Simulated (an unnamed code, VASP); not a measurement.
# ZrB2: VASP beside the unnamed code

One calculation is typed for both programs; each brings its own data sets. How far apart do they land? The cell is taken from a series of runs on this material, whose earlier steps may have relaxed, scaled, displaced or heated it; both programs get it as it stands.

Method: plane waves, with VASP 6.6.1 beside it; PBEsol with D3(BJ), in the unnamed code.

## (1) The structure

Symmetry: P6/mmm, No. 191, hexagonal system. Conventional cell: a = 3.131 Å, b = 3.131 Å, c = 3.476 Å, α = 90.00°, β = 90.00°, γ = 120.00°. Nearest to Zr lie 12 B at 2.51 Å. B has 3 B at 1.81 Å and 6 Zr at 2.51 Å nearest. Farther neighbours are not listed.

Structure file:

```cif
data_structure
_symmetry_space_group_name_H-M 'P6/mmm'
_symmetry_Int_Tables_number 191
_cell_length_a 3.1308
_cell_length_b 3.1308
_cell_length_c 3.4760
_cell_angle_alpha 90.000
_cell_angle_beta 90.000
_cell_angle_gamma 120.000
_cell_volume 29.51
loop_
_atom_site_label
_atom_site_type_symbol
_atom_site_symmetry_multiplicity
_atom_site_Wyckoff_symbol
_atom_site_fract_x
_atom_site_fract_y
_atom_site_fract_z
_atom_site_occupancy
Zr1 Zr 1 a 0.00000 0.00000 0.00000 1
B1 B 2 d 0.33333 0.66667 0.50000 1
```

## (2) the unnamed code: single point, PBEsol with D3(BJ)

Unnamed-code runs on norm-conserving files, of PseudoDojo where its log says so.

A single point takes one fixed geometry, so differences don't come from the geometry; what else differs is listed under the comparison.

Contents of input.yaml:

```yaml
crystal:
  lattice:
    - [3.1308070407, 0.0, 0.0]
    - [-1.5654035204, 2.7113584316, 0.0]
    - [0.0, 0.0, 3.4760128473]
  atoms:
    - { symbol: Zr, position: [0.0, 0.0, 0.0] }
    - { symbol: B, position: [0.3333333333, 0.6666666667, 0.5] }
    - { symbol: B, position: [0.6666666667, 0.3333333333, 0.5] }
kpoints:
  mp_grid: { grid: [12, 12, 10] }
hamiltonian:
  xc: pbesol
  dispersion: d3bj
  pseudopotentials: { kind: nc, accuracy: standard }
scf:
  occupations: { method: gaussian, width: 0.1 }
output:
  forces: true
  eigenvalues: true
  stress: true
```

On the command line:

```
dft run input.yaml --threads 4 --pin off --max-ram 8192MiB --backend cpu --events-out ev --progress --plain --runs-dir out
```

Numbers of over 12 decimals in the logs are rounded to 6 here.

The log of the run:

```text
Engine: dft, aarch64-unknown-linux-gnu
Pseudopotentials: kind: nc
Pseudopotential: Zr, nc, valence charge 12, recommended cutoff 897.975746 eV (normal), Zr.nc.paw (PseudoDojo's, or run here from an input of PseudoDojo's; its table is named by hamiltonian.pseudopotentials.accuracy)
Pseudopotential: B, nc, valence charge 3, recommended cutoff 1034.032677 eV (normal), B.nc.paw (PseudoDojo's, or run here from an input of PseudoDojo's; its table is named by hamiltonian.pseudopotentials.accuracy)
Functional definition: PBEsol
  exchange = pbesol_x
  correlation = pbesol_c
Crystal: 3 atoms, lattice volume = 29.507 Å³
Basis set: ecut = 1034.032677 eV, 2221 PW (Γ), exchange–correlation on 72×72×80 points (8 copies of the dense FFT grid, shifted against one another)
Bands: 13, of which v1, the nominal top of the filled ones, is band 9 counted from 1 (8 counted from 0)
Symmetry: 24 space group operations
Space group: P6/mmm (ITA 191), of the structure as read, at distance tolerance 3.1e-5 Å
k-points: 114 of 1440
Non-local potential: Zr, projectors of the file, l = 0: 2, l = 1: 2, l = 2: 2
Non-local potential: B, projectors of the file, l = 0: 2, l = 1: 2
Initial density: superposition of atomic densities (chi_scale 0.1, normalization cell, long waves kept (reshape's long-wave potential 0.00 eV rms))
Initial wavefunctions: pseudopotential atomic-orbital guess
Functional: x = pbesol(κ = 0.804, μ = 0.123457), c = pbesol(β = 0.046)
SCF iter   1: F=—  HF=-1541.598592 eV  |F-HF|=—  |Δ(HF+E_count)|=         —  Δρ=5.93e-2  dr2=1.89e0  ethr=3.10e-3  ⟨swp⟩=6.0  Hψ=9154  notcnv=0
preconditioner: auto → none  [metal: Δε(μ)=0.097 eV  Ē_g=17.190 eV  σ=0.100 eV  W_gap=0.44  n_scr=8 (ndim 8)  ℏωp=27.3 eV  f_vac=0.000  D(μ)=0.33/eV (n_scr^D=0)  sad-step TF]
SCF iter   2: F=—  HF=-1541.138109 eV  |F-HF|=—  |Δ(HF+E_count)|=   4.60e-1  Δρ=2.98e-2  dr2=4.51e-1  ethr=3.10e-3  ⟨swp⟩=2.4  Hψ=2926  notcnv=0  defer=1
SCF iter   3: F=—  HF=-1541.001628 eV  |F-HF|=—  |Δ(HF+E_count)|=   1.36e-1  Δρ=2.18e-3  dr2=6.55e-4  ethr=2.51e-3  ⟨swp⟩=2.5  Hψ=2565  notcnv=0  defer=1
SCF iter   4: F=—  HF=-1541.001796 eV  |F-HF|=—  |Δ(HF+E_count)|=   1.68e-4  Δρ=4.09e-4  dr2=3.60e-5  ethr=3.64e-6  ⟨swp⟩=2.3  Hψ=3462  notcnv=0  defer=1
SCF iter   5: F=—  HF=-1541.001787 eV  |F-HF|=—  |Δ(HF+E_count)|=   9.79e-6  Δρ=7.05e-5  dr2=1.52e-6  ethr=2.00e-7  ⟨swp⟩=2.0  Hψ=2284  notcnv=0  defer=1
SCF iter   6: F=-1541.001786 eV  HF=-1541.001786 eV  |F-HF|=6.71e-10  |Δ(HF+E_count)|=   3.13e-7  Δρ=6.59e-6  dr2=5.96e-9  ethr=5.56e-10  ⟨swp⟩=8.8  Hψ=9189  notcnv=0
SCF 1 converged in 6 iterations: F = -1541.001786 eV  dr2 = 5.96e-9
SCF converged after 6 iterations
Free energy (F): -1541.001786 eV
Harris-Foulkes:  -1541.001786 eV  (|F-HF|=6.71e-10)
Internal energy: -1541.000133 eV  (E = F + TS)
E sigma→0 (E₀):  -1541.000960 eV
Entropy (-TS):   -0.001653 eV (-0.551 meV/atom)
Fermi energy:    16.550057 eV
--- Per-component energies (eV) ---
  E_band       = -12.355584
  E_kinetic    = 508.893201
  E_local      = -684.046885  (includes V_loc(G=0)·N_el)
  E_nonlocal   = 145.783027
  E_hartree    = 163.284153
  E_xc         = -341.404892
  E_vxc        = -309.553611  (∫ρ·V_xc dr)
  E_ewald      = -1332.368035
  E_disp       = -1.140703  (pairwise vdW)
  E_smearing   = -0.001653  (= −TS)
  E_closure    = 0.000000  (closes the sum)
  Σ components = -1541.001786   (vs F -1541.001786, Δ=0.00e0)
--- Forces (eV/Å), atoms counted from 1 ---
  atom   1  Zr     0.00000000     0.00000000     0.00000000
  atom   2  B      0.00000000     0.00000000     0.00000000
  atom   3  B     -0.00000000    -0.00000000     0.00000000
  max |Σ_I F_I| component: 7.40e-17 eV/Å
--- Stress (GPa, compression-positive) ---
        0.441898      -0.000000       0.000000
        0.000000       0.441898      -0.000000
        0.000000      -0.000000       0.365099
  P = ⅓ Tr σ = 0.4163 GPa (4.163 kbar)
--- Band table (eV; the first three rows and the last of 114) ---
  k-point 0: bands = [... 5 lower, 13.7288, 13.7288, 13.7562, 14.1961, 20.0385, 20.0385, 20.8969, 20.8969]
  k-point 1: bands = [... 5 lower, 12.8839, 13.8277, 13.8277, 15.0252, 19.2582, 19.2582, 20.5683, 20.5683]
  k-point 2: bands = [... 5 lower, 11.7797, 14.1195, 14.1195, 16.0475, 18.2194, 18.2194, 19.7429, 19.7429]
  k-point 113: bands = [... 5 lower, 7.5591, 11.5153, 13.7760, 13.7760, 20.8075, 22.9233, 22.9233, 23.4114]
```

It took 2 s on 4 threads of Arm Neoverse V1, shared host; peak memory 0.4 GiB.

The run ends at a pressure of 0.42 GPa.

## (3) VASP: single point, PBEsol with D3(BJ)

The same cell, functional, mesh and smearing now go to VASP, with its own data sets.

Lines of VASP's logs that name or quote its potential files are left out.

Contents of INCAR:

```
SYSTEM = ZrB2
ALGO = Normal
EDIFF = 1E-6
ENCUT = 520
GGA = PS
ISIF = 2
ISMEAR = 0
IVDW = 12
LASPH = .True.
LCHARG = .True.
LELF = .True.
LREAL = .False.
LVHAR = .True.
LWAVE = .False.
NBANDS = 16
NELM = 80
PREC = Accurate
SIGMA = 0.1
```

Contents of POSCAR:

```
ZrB2
1.0
    3.1308070407      0.0000000000      0.0000000000
   -1.5654035204      2.7113584316      0.0000000000
    0.0000000000      0.0000000000      3.4760128473
Zr B
1 2
Direct
    0.0000000000      0.0000000000      0.0000000000
    0.3333333333      0.6666666667      0.5000000000
    0.6666666667      0.3333333333      0.5000000000
```

Contents of KPOINTS:

```
k-points
0
Gamma
  12 12 10
  0 0 0
```

PAW data sets: Zr_sv and B (PBE family, release 64).

On the command line:

```
mpirun -np 1 vasp_std > vasp.out
```

The log of the run:

```text
[banner, memory and clock lines left out]
POSCAR found type information on POSCAR ZrB
 POSCAR found :  2 types and       3 ions
|                                                                             |
|                                                                             |
|     You enforced a specific xc type in the INCAR file but a different       |
|     [... a line on the potential file left out ...]
|     I HOPE YOU KNOW WHAT YOU ARE DOING!                                     |
|                                                                             |

 LDA part: xc-table for (Slater+PW92), standard interpolation
 POSCAR, INCAR and KPOINTS ok, starting setup
 FFT: planning ... GRIDC
 FFT: planning ... GRID_SOFT
 FFT: planning ... GRID
 WAVECAR not read
 entering main loop
N       E                     dE             d eps       ncg     rms          rms(c)
DAV:   1     0.101724655845E+03    0.10172E+03   -0.97608E+03  3648   0.113E+03
DAV:   2    -0.248182303705E+02   -0.12654E+03   -0.12144E+03  4760   0.293E+02
DAV:   3    -0.289210921880E+02   -0.41029E+01   -0.40831E+01  5472   0.452E+01
DAV:   4    -0.289863167478E+02   -0.65225E-01   -0.65214E-01  4592   0.511E+00
DAV:   5    -0.289880349095E+02   -0.17182E-02   -0.17181E-02  5344   0.541E-01    0.243E+01
DAV:   6    -0.264485920767E+02    0.25394E+01   -0.53622E+00  4744   0.161E+01    0.101E+01
DAV:   7    -0.263910018667E+02    0.57590E-01   -0.62384E-01  5048   0.505E+00    0.354E+00
DAV:   8    -0.263925384915E+02   -0.15366E-02   -0.10929E-01  4336   0.266E+00    0.421E-01
DAV:   9    -0.263884325291E+02    0.41060E-02   -0.19743E-02  4440   0.107E+00    0.207E-01
DAV:  10    -0.263881128230E+02    0.31971E-03   -0.17524E-03  4288   0.394E-01    0.380E-02
DAV:  11    -0.263881163430E+02   -0.35200E-05   -0.56928E-05  4696   0.717E-02    0.118E-02
DAV:  12    -0.263881145363E+02    0.18067E-05   -0.36331E-06  4568   0.173E-02    0.662E-03
DAV:  13    -0.263881143103E+02    0.22602E-06   -0.52358E-07  2408   0.705E-03
   1 F= -.27528480E+02 E0= -.27527650E+02  d E =-.166044E-02
```

Parts of OUTCAR (step 3):

```text
 ion  position               nearest neighbor table
   1  0.000  0.000  0.000-   2 2.51   3 2.51   2 2.51   3 2.51   3 2.51   3 2.51   2 2.51   2 2.51
                             3 2.51   3 2.51   2 2.51   2 2.51
   2  0.333  0.667  0.500-   3 1.81   3 1.81   3 1.81   1 2.51   1 2.51   1 2.51   1 2.51   1 2.51
                             1 2.51
   3  0.667  0.333  0.500-   2 1.81   2 1.81   2 1.81   1 2.51   1 2.51   1 2.51   1 2.51   1 2.51
                             1 2.51

----------------------------------------------------------------------------------------

  volume of cell :      29.5070

  direct lattice vectors                    reciprocal lattice vectors
     3.130807041  0.000000000  0.000000000     0.319406462  0.184409407  0.000000000
    -1.565403520  2.711358432  0.000000000     0.000000000  0.368818814  0.000000000
     0.000000000  0.000000000  3.476012847     0.000000000  0.000000000  0.287685933

 Following reciprocal coordinates:
            Coordinates               Weight
  0.000000  0.000000  0.000000      1.000000
  0.083333 -0.000000  0.000000      6.000000
  0.166667 -0.000000  0.000000      6.000000
  0.250000  0.000000  0.000000      6.000000
  0.333333  0.000000  0.000000      6.000000
  0.416667 -0.000000  0.000000      6.000000
  0.500000  0.000000  0.000000      3.000000
  0.083333  0.083333  0.000000      6.000000
  0.166667  0.083333  0.000000     12.000000
  0.250000  0.083333  0.000000     12.000000
  0.333333  0.083333  0.000000     12.000000
[...]
11      14.9380      0.00000
     12      15.0281      0.00000
     13      16.2053      0.00000
     14      18.4011      0.00000
     15      19.6804      0.00000
     16      21.1474      0.00000

 k-point    13 :       0.1667    0.1667    0.0000
  band No.  band energies     occupation
      1     -37.3931      2.00000
      2     -15.7516      2.00000
      3     -15.6009      2.00000
      4     -15.3201      2.00000
      5      -0.4118      2.00000
      6       5.4120      2.00000
      7       7.0362      2.00000
      8       7.4851      2.00000
      9       9.7058      2.00000
     10      12.3371      0.00000
     11      12.3935      0.00000
     12      15.3076      0.00000
     13      16.8574      0.00000
     14      17.6478      0.00000
     15      18.4364      0.00000
     16      19.8008      0.00000

 k-point    14 :       0.2500    0.1667    0.0000
  band No.  band energies     occupation
      1     -37.3628      2.00000
      2     -15.9302      2.00000
      3     -15.5562      2.00000
      4     -15.4251      2.00000
      5       0.3956      2.00000
      6       4.5356      2.00000
      7       6.3154      2.00000
      8       7.3123      2.00000
      9      10.2098      2.00000
     10      11.3203      0.00000
     11      12.3376      0.00000
     12      16.3399      0.00000
     13      17.0537      0.00000
     14      18.5625      0.00000
     15      18.7509      0.00000
     16      20.8615      0.00000

 k-point    15 :       0.3333    0.1667    0.0000
  band No.  band energies     occupation
      1     -37.3405      2.00000
      2     -16.0547      2.00000
      3     -15.5232      2.00000
      4     -15.5044      2.00000
      5       1.3422      2.00000
      6       3.5149      2.00000
      7       5.8676      2.00000
      8       7.2500      2.00000
      9      10.2044      2.00000
     10      10.6039      2.00000
     11      13.2496      0.00000
     12      16.2617      0.00000
     13      16.8984      0.00000
     14      19.2392      0.00000
     15      20.2311      0.00000
     16      20.8749      0.00000

 [... further k-points ...]

------------------------ aborting loop because EDIFF is reached ----------------------------------------

 Edisp (eV)   -1.14037

 E8    (eV) :    -0.7645

  FORCE on cell =-STRESS in cart. coord.  units (eV):
  Direction    XX          YY          ZZ          XY          YZ          ZX
  --------------------------------------------------------------------------------------
  augment     4.37066     4.37066     3.44235    -0.00000    -0.00000    -0.00000
  -------------------------------------------------------------------------------------
  Total       0.06805     0.06805     0.06922    -0.00000     0.00000    -0.00000
  in kB       3.69497     3.69497     3.75875    -0.00000     0.00000    -0.00000
  external pressure =        3.72 kB  Pullay stress =        0.00 kB

 VOLUME and BASIS-vectors are now :
 -----------------------------------------------------------------------------
  energy-cutoff  :      520.00
  volume of cell :       29.51
      direct lattice vectors                 reciprocal lattice vectors
     3.130807041  0.000000000  0.000000000     0.319406462  0.184409407  0.000000000
    -1.565403520  2.711358432  0.000000000     0.000000000  0.368818814  0.000000000
     0.000000000  0.000000000  3.476012847     0.000000000  0.000000000  0.287685933

 POSITION                                       TOTAL-FORCE (eV/Angst)
 -----------------------------------------------------------------------------------
      0.00000      0.00000      0.00000        -0.000000      0.000000      0.000000
     -0.00000      1.80757      1.73801        -0.000000     -0.000000      0.000000
      1.56540      0.90379      1.73801         0.000000      0.000000      0.000000
 -----------------------------------------------------------------------------------
    total drift:                               -0.000000      0.000000     -0.000000

  FREE ENERGIE OF THE ION-ELECTRON SYSTEM (eV)
  ---------------------------------------------------
  free  energy   TOTEN  =       -27.5284800667 eV

  energy  without entropy=      -27.5268196223  energy(sigma->0) =      -27.52764984

[... 9 further parts left out ...]
```

The PAW data sets were made with PBE, which is usual practice but a small mismatch for other functionals. Dispersion corrections of this kind ignore metallic screening and tend to overbind metals.

## (4) Differences

Known differences besides the potentials themselves: the cutoff is 1034.03 eV in the unnamed code and 520 eV in VASP. Total energies have different zeros and are not compared.

The two programs side by side:

| quantity | unnamed code | VASP | difference |
| --- | --- | --- | --- |
| pressure (GPa) | 0.42 | 0.37 | +0.04 |

## (5) Outcome

```yaml
difference_in_pressure_single_point_pbesol_with_d3_bj: 0.045 GPa
```

In words: The difference in pressure is 0.045 GPa (single point, PBEsol with D3(BJ)), within the 1 GPa picked in this series as the mark of a large difference. How closely two codes agree says nothing of how well the functional describes the real material.

[Lines on the potential files, build, host, timing and source positions are cut from VASP's logs without a mark.]

[Logs are printed without paths, hosts, clocks, repeated set-up lines and the standing remarks that a program may print on its own settings, such as how far it seeks lower states.]

[Hosts, paths, dates, database ids (printed as entryN), source tags and the programs' standing remarks are cut or masked in the printed files.]

[VASP runs that did not converge can be left out without a line of their own.]
